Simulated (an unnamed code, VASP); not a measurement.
# Cross-check of AlP between VASP and the unnamed code, part 2 of 2

One calculation is typed for both programs; each brings its own data sets. How far apart do they land? The cell is taken from a series of runs on this material, whose earlier steps may have relaxed, scaled, displaced or heated it; both programs get it as it stands.

VASP 6.6.1 and the unnamed code.

So far: Set-up; VASP: zone-centre phonons, PBE.

## 3. The unnamed code: zone-centre phonons, PBE

Level of this step: the unnamed code beside VASP: Kohn-Sham DFT, plane waves, PBE (unnamed code).

The unnamed code runs on its default PAW (the set named soft_2) files.

The same cell, functional and mesh now go to the unnamed code, which takes its cutoff from its data sets.

Input file input.yaml:

```yaml
crystal:
  lattice:
    - [0.0, 2.7538855112, 2.7538855112]
    - [2.7538855112, 0.0, 2.7538855112]
    - [2.7538855112, 2.7538855112, 0.0]
  atoms:
    - { symbol: Al, position: [0.0, 0.0, 0.0] }
    - { symbol: P, position: [0.25, 0.25, 0.25] }
kpoints:
  mp_grid: { grid: [8, 8, 8] }
hamiltonian:
  xc: pbe
scf:
  occupations: { method: fixed }
output:
  eigenvalues: true
phonons:
  method: dfpt
  dielectric: true
  rigid_motions: translations
  qmesh: [4, 4, 4]
  temperatures: { t_max: 1000, t_step: 50 }
  qpath:
    path:
      - [[0.0, 0.0, 0.0], [-0.5, -0.5, 0.0], [-0.375, -0.375, 0.25]]
      - [[-0.375, 0.0, 0.375], [0.0, 0.0, 0.0], [0.0, 0.0, 0.5], [-0.5, -0.25, 0.25], [-0.5, -0.5, 0.0]]
    npoints: 10
```

The run is started by

```
$ dft run input.yaml --threads 2 --pin off --max-ram 5120MiB --backend cpu --events-out ev --progress --plain --runs-dir out
```

Numbers of over 12 decimals in the logs are rounded to 6 here.

Log:

```text
Warning: phonons: the dynamical matrix that this run interpolates holds no multipole term above the dipole-dipole one, and a site of this crystal is no centre of inversion, so its interpolated transverse optical and acoustic branches and sound speeds can stay off near Gamma, and the density of states and the thermodynamics with them. What a run solves at a wave vector of phonons.qpoints, Gamma apart, where the deck admits one, is free of this, and under fd what a larger phonons.supercell samples
Engine: dft, x86_64-unknown-linux-gnu
Pseudopotentials: kind: paw
Pseudopotential: Al, paw, valence charge 3, recommended cutoff 420 eV (normal), Al.paw
Pseudopotential: P, paw, valence charge 5, recommended cutoff 420 eV (normal), P.paw
Functional definition: PBE
  parameter kappa = 0.804
  parameter beta = 0.066725
  exchange = pbe_x(kappa = kappa, mu = beta*pi^2/3)
  correlation = pbe_c(beta = beta)
Crystal: 2 atoms, lattice volume = 41.770 Å³
Basis set: ecut = 420 eV, 869 PW (Γ), exchange–correlation on 54×54×54 points (8 copies of the dense FFT grid, shifted against one another)
Bands: 8, of which v1, the nominal top of the filled ones, is band 4 counted from 1 (3 counted from 0)
Symmetry: 24 space group operations
k-points: 95 of 512 (irreducible under 4 space group operations, time reversal used)
Non-local potential: Al, projectors of the file, l = 0: 2, l = 1: 2, l = 2: 1
Non-local potential: P, projectors of the file, l = 0: 2, l = 1: 2, l = 2: 2
PAW form: soft (Blöchl's): semilocal exchange-correlation on the pseudo side does not see the compensation charge
PAW one-centre angular grid: Al, 110 points (default); XC on 64 Gauss nodes
PAW one-centre angular grid: P, 110 points (default); XC on 64 Gauss nodes
Initial density: superposition of atomic densities (neutral atoms: chi_scale 0, normalization atom), corrected by the library's trained network
Initial wavefunctions: pseudopotential atomic-orbital guess
Functional: x = pbe(κ = 0.804, μ = 0.219515), c = pbe(β = 0.066725)
SCF iter   1: F=—  HF=-1294.443590 eV  |F-HF|=—  |Δ(HF+E_count)|=         —  Δρ=1.33e-3  dr2=1.26e-3  ethr=1.77e-3  ⟨swp⟩=5.5  Hψ=5578  notcnv=0  defer=176
preconditioner: auto → none  [insulator: Δε(μ)=1.615 eV  Ē_g=9.844 eV  n_scr=8 (ndim 8)  ℏωp=16.3 eV  f_vac=0.000  ε∞_Penn≈3.7]
SCF iter   2: F=—  HF=-1294.443233 eV  |F-HF|=—  |Δ(HF+E_count)|=   3.57e-4  Δρ=3.99e-4  dr2=5.63e-5  ethr=1.58e-5  ⟨swp⟩=2.7  Hψ=2045  notcnv=0  defer=187
SCF iter   3: F=—  HF=-1294.443290 eV  |F-HF|=—  |Δ(HF+E_count)|=   5.69e-5  Δρ=1.70e-4  dr2=8.30e-6  ethr=7.03e-7  ⟨swp⟩=2.2  Hψ=1097  notcnv=0  defer=180
SCF iter   4: F=—  HF=-1294.443302 eV  |F-HF|=—  |Δ(HF+E_count)|=   1.14e-5  Δρ=2.13e-5  dr2=3.26e-7  ethr=1.04e-7  ⟨swp⟩=2.6  Hψ=1179  notcnv=0  defer=156
SCF iter   5: F=—  HF=-1294.443302 eV  |F-HF|=—  |Δ(HF+E_count)|=   3.41e-8  Δρ=5.23e-6  dr2=1.66e-8  ethr=4.08e-9  ⟨swp⟩=2.1  Hψ=1133  notcnv=0  defer=141
SCF iter   6: F=—  HF=-1294.443302 eV  |F-HF|=—  |Δ(HF+E_count)|=   2.54e-9  Δρ=1.18e-6  dr2=8.88e-10  ethr=2.07e-10  ⟨swp⟩=2.6  Hψ=1265  notcnv=0  defer=141
SCF iter   7: F=—  HF=-1294.443302 eV  |F-HF|=—  |Δ(HF+E_count)|=  2.43e-10  Δρ=4.33e-7  dr2=1.19e-10  ethr=1.25e-12  ⟨swp⟩=10.5  Hψ=5934  notcnv=0
SCF iter   8: F=-1294.443302 eV  HF=-1294.443302 eV  |F-HF|=2.50e-12  |Δ(HF+E_count)|=  3.77e-11  Δρ=6.61e-8  dr2=2.88e-12  ethr=1.25e-12  ⟨swp⟩=6.0  Hψ=2908  notcnv=0
SCF 1 converged in 8 iterations: F = -1294.443302 eV  dr2 = 2.88e-12
  greatest PAW one-centre occupation: 0.780 electrons in one spin orbital (limit 2), on the P atom at site 1 (counted from 0), in its partial waves of l = 0
DFPT response loops at Γ: preconditioner auto → none (the input reference at scf.mixing.eps_inf says where Resta's filter doesn't serve); β = 0.50; Broyden in place of MSR1
── the response to a field inside a basis, on 8×8×8 k-points: an SCF that follows is theirs, and a resumed run solves both again ──
Bands: 5, of which v1, the nominal top of the filled ones, is band 4 counted from 1 (3 counted from 0)
k-points: 60 of 512 (irreducible under 6 space group operations, time reversal used)
Initial density: handed on by an earlier stage of this run
Initial wavefunctions: pseudopotential atomic-orbital guess (no wavefunctions were taken with the density)
Eigensolver: Dense (60 Hₖ)
SCF iter   1: F=—  HF=-1294.443938 eV  |F-HF|=—  |Δ(HF+E_count)|=         —  Δρ=5.10e-5  dr2=1.07e-6  ethr=1.00e-1
preconditioner: auto → none  [insulator: Δε(μ)=1.826 eV  Ē_g=7.729 eV  n_scr=8 (ndim 8)  ℏωp=16.3 eV  f_vac=0.000  ε∞_Penn≈5.4]
SCF iter   2: F=-1294.443938 eV  HF=-1294.443938 eV  |F-HF|=1.68e-7  |Δ(HF+E_count)|=   1.71e-7  Δρ=2.31e-5  dr2=7.42e-8  ethr=1.33e-8
SCF 1 converged in 2 iterations: F = -1294.443938 eV  dr2 = 7.42e-8
DFPT response loops at Γ: mixed as the last ones told, above
WARN: field response: ε∞ stands inside a basis, on 8×8×8 points; the force constants stand on the 8×8×8 k-mesh, whose period is 13.27 times the interband length at k = (0.0000, 0.0000, 0.0000), direct gap 3.085 eV, under 14: take them and everything formed from them as unconverged, and compare with a denser kpoints.mp_grid
NSCF: frozen V_eff on 29 k-points
NSCF: frozen V_eff on 576 k-points
[...]
Internal energy: -1294.443302 eV  (E = F + TS)
E sigma→0 (E₀):  -1294.443302 eV
Fermi energy:    4.796197 eV
--- Per-component energies (eV) ---
  E_band       = 3.344000
  E_kinetic    = 93.110656
  E_local      = -84.134557  (includes V_loc(G=0)·N_el)
  E_nonlocal   = 44.430194
  E_hartree    = 25.465757
  E_xc         = -101.254566
  E_vxc        = -89.691584  (∫ρ·V_xc dr)
  E_paw        = -1036.836682  (= ΣΔE_a)
  E_vpaw       = -11.302235  (= ΣTr[D̂ρ^β])
  E_aug_tail   = 0.000001  (compensation charges beyond the density's cutoff)
  E_ewald      = -235.224105
  E_smearing   = -0.000000  (= −TS)
  E_closure    = 0.000000  (closes the sum)
  Σ components = -1294.443302   (vs F -1294.443302, Δ=0.00e0)
--- Band table (eV; the first three rows and the last of 95) ---
  k-point 0: bands = ["-6.5557", "4.7962", "4.7962", "4.7962", "7.8814", "9.3227", "9.3227", "9.3227"]
  k-point 1: bands = ["-6.3886", "3.5828", "4.6522", "4.6522", "8.3559", "9.5983", "9.5983", "9.7847"]
  k-point 2: bands = ["-5.9195", "1.6724", "4.3649", "4.3649", "8.0210", "9.9058", "9.9058", "11.5641"]
  k-point 94: bands = ["-4.2603", "-0.0517", "1.7257", "2.0733", "9.1127", "10.6061", "10.9180", "11.0869"]
--- Phonons (Γ-DFPT): 2 representative perturbations + reference, on 95 of 512 k-points (Σ response iterations 6) ---
  k mesh reduced under 4 symmetry operations, with k and −k counted as one. Each operation leaves every solved perturbation unchanged. A smaller set is not considered because the run solves the response to a homogeneous field
  ASR residual: 5.310e-5 → 0.000e0 eV/Å²; symmetrization residual: 4.199e-7 eV/Å²
  ASR residual per site (eV/Å²): 4.14e-5 5.31e-5
  Γ frequencies (cm⁻¹): 0.00 0.00 0.00 426.59 426.59 426.59
  ε∞ (high-frequency dielectric tensor):
        8.120192     0.000000    -0.000000
        0.000000     8.120192     0.000000
       -0.000000     0.000000     8.120192
  ε⁰ (static dielectric tensor: ions relaxed, cell fixed):
       10.384166     0.000000    -0.000000
        0.000000    10.384166     0.000000
       -0.000000     0.000000    10.384166
  ε⁰ − ε∞ (ionic part):
        2.263974     0.000000    -0.000000
        0.000000     2.263974     0.000000
       -0.000000     0.000000     2.263974
  softest optical mode at Γ: 426.59 cm⁻¹; the repairs (sum rule, projections) moved no ω² at Γ by more than (0.70 cm⁻¹)²
  Born effective charges Z* (e; rows j = field, columns β = displacement):
    site 0:
         2.24572    0.00000   -0.00000
        -0.00000    2.24572    0.00000
        -0.00000    0.00000    2.24572
    site 1:
        -2.24572   -0.00000    0.00000
         0.00000   -2.24572   -0.00000
         0.00000   -0.00000   -2.24572
  Z* charge neutrality: 3.806e-4 e pre-enforcement
  solved inside a basis spanned on kpoints, on 8×8×8 k-points, its susceptibility summed on 12×12×12: ε∞ is read to err by 2.2e-2, Z* by 7.6e-3 e (field_mesh: kpoints solves on kpoints); Z* is corrected for what the basis lacks
  optical modes at Γ without the LO–TO term, one row a degenerate level:
      ω (cm⁻¹)  modes    IR ((D/Å)²/amu)
        426.59      3            24.2062
  optical modes at Γ + LO–TO along q̂ = [1.0000, 0.0000, 0.0000]:
      ω (cm⁻¹)  modes    IR ((D/Å)²/amu)
        426.59      2            16.1374
        482.41      1             8.0687
  optical modes at Γ + LO–TO along q̂ = [0.0000, 1.0000, 0.0000]:
      ω (cm⁻¹)  modes    IR ((D/Å)²/amu)
        426.59      2            16.1374
        482.41      1             8.0687
  optical modes at Γ + LO–TO along q̂ = [0.0000, 0.0000, 1.0000]:
      ω (cm⁻¹)  modes    IR ((D/Å)²/amu)
        426.59      2            16.1374
        482.41      1             8.0687
--- Phonons (arbitrary-q DFPT): 8 irreducible q on the 4×4×4 mesh ---
  q = [0.0000, 0.0000, 0.0000] (star 1, of the zone-centre solve; hermiticity 8.70e-8, symmetrization 7.36e-16): -0.00 -0.00 0.00 426.59 426.59 426.59
  q = [0.0000, 0.0000, 0.2500] (star 8, 2 solved perturbations on 288 of 512 k-point pairs; hermiticity 7.68e-8, symmetrization 6.23e-15): 86.21 86.21 207.61 416.46 416.46 453.31
  q = [0.0000, 0.0000, -0.5000] (star 4, 2 solved perturbations on 150 of 512 k-point pairs; hermiticity 2.54e-8, symmetrization 7.91e-15): 107.44 107.44 333.30 389.61 412.20 412.20
  q = [0.0000, 0.2500, 0.2500] (star 6, 4 solved perturbations in 528 linear systems a pass and spin channel, the states on 164 of 512 k-point pairs; hermiticity 2.62e-8, symmetrization 4.53e-15): 119.02 119.02 212.49 405.95 405.95 460.28
  q = [0.0000, 0.2500, -0.5000] (star 24, 4 solved perturbations in 1600 linear systems a pass and spin channel, the states on 512 of 512 k-point pairs; hermiticity 3.36e-8, symmetrization 6.21e-15): 135.67 179.87 293.12 386.50 401.02 420.03
  q = [0.0000, 0.2500, -0.2500] (star 12, 4 solved perturbations in 904 linear systems a pass and spin channel, the states on 288 of 512 k-point pairs; hermiticity 7.14e-8, symmetrization 4.08e-15): 124.82 177.80 262.02 389.88 405.09 429.07
  q = [0.0000, -0.5000, -0.5000] (star 3, 4 solved perturbations in 308 linear systems a pass and spin channel, the states on 95 of 512 k-point pairs; hermiticity 9.18e-8, symmetrization 4.16e-15): 144.92 144.92 346.33 397.04 397.04 403.13
  q = [0.2500, -0.5000, -0.2500] (star 6, 4 solved perturbations in 502 linear systems a pass and spin channel, the states on 164 of 512 k-point pairs; hermiticity 6.27e-8, symmetrization 9.48e-15): 175.13 195.31 315.95 349.55 400.07 414.91
  sum rule: each row above includes the acoustic sum rule's correction from the zone centre's row sums; it moved no ω² by more than (0.68 cm⁻¹)²
  mesh force constants: q→R imaginary residual 1.77e-18; ASR residual 5.310e-5 → 0.000e0 eV/Å²; symmetrization residual 2.665e-15 eV/Å²
  interpolated dispersion: 63 rows × 6 modes
  density of states and harmonic sums: on the 20×20×20 q-mesh, interpolated from the force constants of a 4×4×4 supercell (with the dipole–dipole term)
  largest difference from the sums on the solved wave vectors: F 9.18e-3 eV, S 1.32e-5 and C_V 4.00e-6 eV/K
  zero-point energy: 0.110322 eV/cell   skipped modes (ω ≤ 0): 3   left out of the sums: 6.25e-5 of the cell's modes: C_V's classical limit lies that fraction below 3 k_B per atom; for a crystal, a wire or a layer, F and S can be off by more, and a phonons.interpolated_qmesh denser along its periods is the remedy for the sampling
[key lines of the parts left out:]
SCF converged after 8 iterations
Free energy (F): -1294.443302 eV
```

Elapsed: 2.3 min, on 2 threads of Intel Xeon Platinum 8375C at 2.90GHz (Ice Lake), shared host.

In the SCF lines HF is the Harris–Foulkes energy and dr2 the Hartree energy of the density residual, in eV; the loop may stop once dr2 is under the threshold and the program's other checks hold. Hψ counts applications of the Hamiltonian.

## 4. Differences

Known differences besides the potentials themselves: fixed occupations in the unnamed code, narrow Gaussian smearing in VASP; VASP's run holds the zone centre alone; VASP's response is taken on the typed mesh, the unnamed code refines its own for the field response alone; the cutoff is 420 eV in the unnamed code and 500 eV in VASP. Total energies have different zeros and are not compared.

Both answers:

| quantity | unnamed code | VASP | difference |
| --- | --- | --- | --- |
| ε∞ xx | 8.12 | 8.36 | -2.81 % |
| ε∞ yy | 8.12 | 8.36 | -2.81 % |
| ε∞ zz | 8.12 | 8.36 | -2.81 % |
| Born charge of Al1 (mean of the diagonal) (e) | 2.25 | 2.26 | -0.01 |
| Born charge of P2 (mean of the diagonal) (e) | -2.25 | -2.26 | +0.01 |
| optical mode 1 to 3 (cm⁻¹) | 426.6 | 425.9 | +0.17 % |

Modes are paired by rising frequency, not by their patterns, so a pair may set unlike modes beside each other; they are those without the splitting of longitudinal modes.

## 5. What came out

```json
{
 "r.m.s. difference of the optical zone-centre modes, each program's sorted by frequency (zone-centre phonons, PBE)": "0.72 cm⁻¹",
 "difference in ε∞ xx (zone-centre phonons, PBE)": "-2.8 %"
}
```

**Reading.** The r.m.s. difference of the optical zone-centre modes, each program's sorted by frequency is 0.72 cm⁻¹ (zone-centre phonons, PBE). Among the rows given in per cent, the largest difference of the zone-centre phonons, PBE pair is in ε∞ xx, -2.8 %. How closely two codes agree says nothing of how well the functional describes the real material.

[Lines on the potential files, build, host, timing and source positions are cut from VASP's logs without a mark.]

[Logs are printed without paths, hosts, clocks, repeated set-up lines and the standing remarks that a program may print on its own settings, such as how far it seeks lower states.]

[Hosts, paths, dates, database ids (printed as entryN), source tags and the programs' standing remarks are cut or masked in the printed files.]

[VASP runs that did not converge can be left out without a line of their own.]
